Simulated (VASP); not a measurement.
Input of a VASP 6.6.1 run:

INCAR

```
ALGO = Normal
EDIFF = 1E-7
EDIFFG = -0.005
ENCUT = 600
GGA = PS
IBRION = 2
ISIF = 3
ISMEAR = 0
KPAR = 4
LASPH = True
LCHARG = False
LREAL = False
LWAVE = False
NELM = 80
NSW = 80
PREC = Accurate
SIGMA = 0.01
```

KPOINTS

```
k-points
0
Gamma
  8 8 8
```

POSCAR

```
CdSnAs2
1.0
   -3.0730450726      3.0730450726      6.0211645280
    3.0730450726     -3.0730450726      6.0211645280
    3.0730450726      3.0730450726     -6.0211645280
Cd Sn As
2 2 4
Direct
    0.0000000000      0.0000000000      0.0000000000
    0.7500000000      0.2500000000      0.5000000000
    0.2500000000      0.7500000000      0.5000000000
    0.5000000000      0.5000000000      0.0000000000
    0.6203585900      0.6250000000      0.4953585900
    0.3750000000      0.8703585900      0.9953585900
    0.1296414100      0.1250000000      0.5046414100
    0.8750000000      0.3796414100      0.0046414100
```

Potentials or basis: VASP PAW PBE potentials, release 64 (Cd, Sn_d, As).

The run is started by

```bash
$ cat potpaw_PBE.64/Cd/POTCAR potpaw_PBE.64/Sn_d/POTCAR potpaw_PBE.64/As/POTCAR > POTCAR
$ mpirun -np 4 vasp_std > vasp.out
```

(1) Estimate the relaxed volume.

(2) Predict the space group after relaxing (to 0.05 Å).

Results:

(1) 28.03 Å³/atom.

(2) I-42d (No. 122).

Caveat: the PAW data sets were made with another functional, which shifts forces and pressure a little.

Run time: the PBEsol cell relaxation behind this (8 atoms in its input) took 24 min of wall time on 4 MPI ranks of Intel Xeon Platinum 8259CL (Skylake/Cascade Lake). The host was shared, so the time is rough.
